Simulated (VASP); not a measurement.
## NaHg2: free energy less that at the narrowest width against gaussian width σ, fitted and tested on a withheld row

System: NaHg2, 1 Na and 2 Hg in the cell. From the study “How smearing and k-mesh change a VASP run on NaHg2”.

Method: convergence of r2SCAN results with the smearing; plane waves and PAW (VASP 6.6.1).

One cell and one 5×5×7 mesh.

The table, with one value held back:

```
Gaussian width σ (eV)  free energy less that at the narrowest width (meV/atom)
                 0.01                                                     0.00
                 0.05                                                    -0.36
                  0.1                                                    -1.31
                  0.2                                                        ?
                  0.5                                                   -22.92
```

**Question.** What free energy less that at the narrowest width should the row at gaussian width σ = 0.2 eV hold? Fit a suitable law to the other rows.

**Law.** In a metal whose density of states N is smooth at the Fermi level, smearing lowers the free energy by N σ²/4; the slope and curvature of N add a term in σ⁴, so the fit is a parabola in s = σ². In symbols, F = c0 + c1 s + c2 s², with free energy less that at the narrowest width in meV/atom.

**Fit.** Least squares on 4 rows gives c0 = -0.0049028, c1 = -132.759 and c2 = 164.396.

```
Gaussian width σ (eV)         s  computed      fit  computed − fit
                 0.01  1.000e-4      0.00   -0.018           0.018
                 0.05    0.0025     -0.36   -0.336          -0.024
                  0.1      0.01     -1.31   -1.316           0.006
                  0.5      0.25    -22.92  -22.920           0.000
```

The linear term gives N = 0.53 states per eV and atom, an average over the width; on a finite mesh the narrowest widths see single levels, not a smooth N.

**Prediction.** At gaussian width σ = 0.2 eV, s = 0.04, so the law predicts -5.052 meV/atom. The computed value is -4.36 meV/atom, 0.692 above the prediction. The row lies between fitted rows, so this is an interpolation.

So the prediction fails: the law follows the fitted rows but not this one.

Wall times in the study that this comes from, which may hold more runs than are used here (VASP, SCF, r2SCAN, NaHg2, 3 atoms, k-mesh 5×5×7, cutoff 400 eV): 11 runs, 2.2 to 2.5 min each, on 4 MPI ranks of AMD EPYC 7R43 (Zen 3), shared host.

[Lines on the potential files, build, host, timing and source positions are cut from VASP's logs without a mark.]

[Logs are printed without paths, hosts, clocks, repeated set-up lines and the standing remarks that a program may print on its own settings, such as how far it seeks lower states.]

[Hosts, paths, dates, database ids (printed as entryN), source tags and the programs' standing remarks are cut or masked in the printed files.]

[A measured line is paired with the nearest computed mode of its activity, which favours agreement.]

[In band tables of VASP the shares of atoms and orbitals are scaled to a sum of 1 inside the atoms' spheres.]
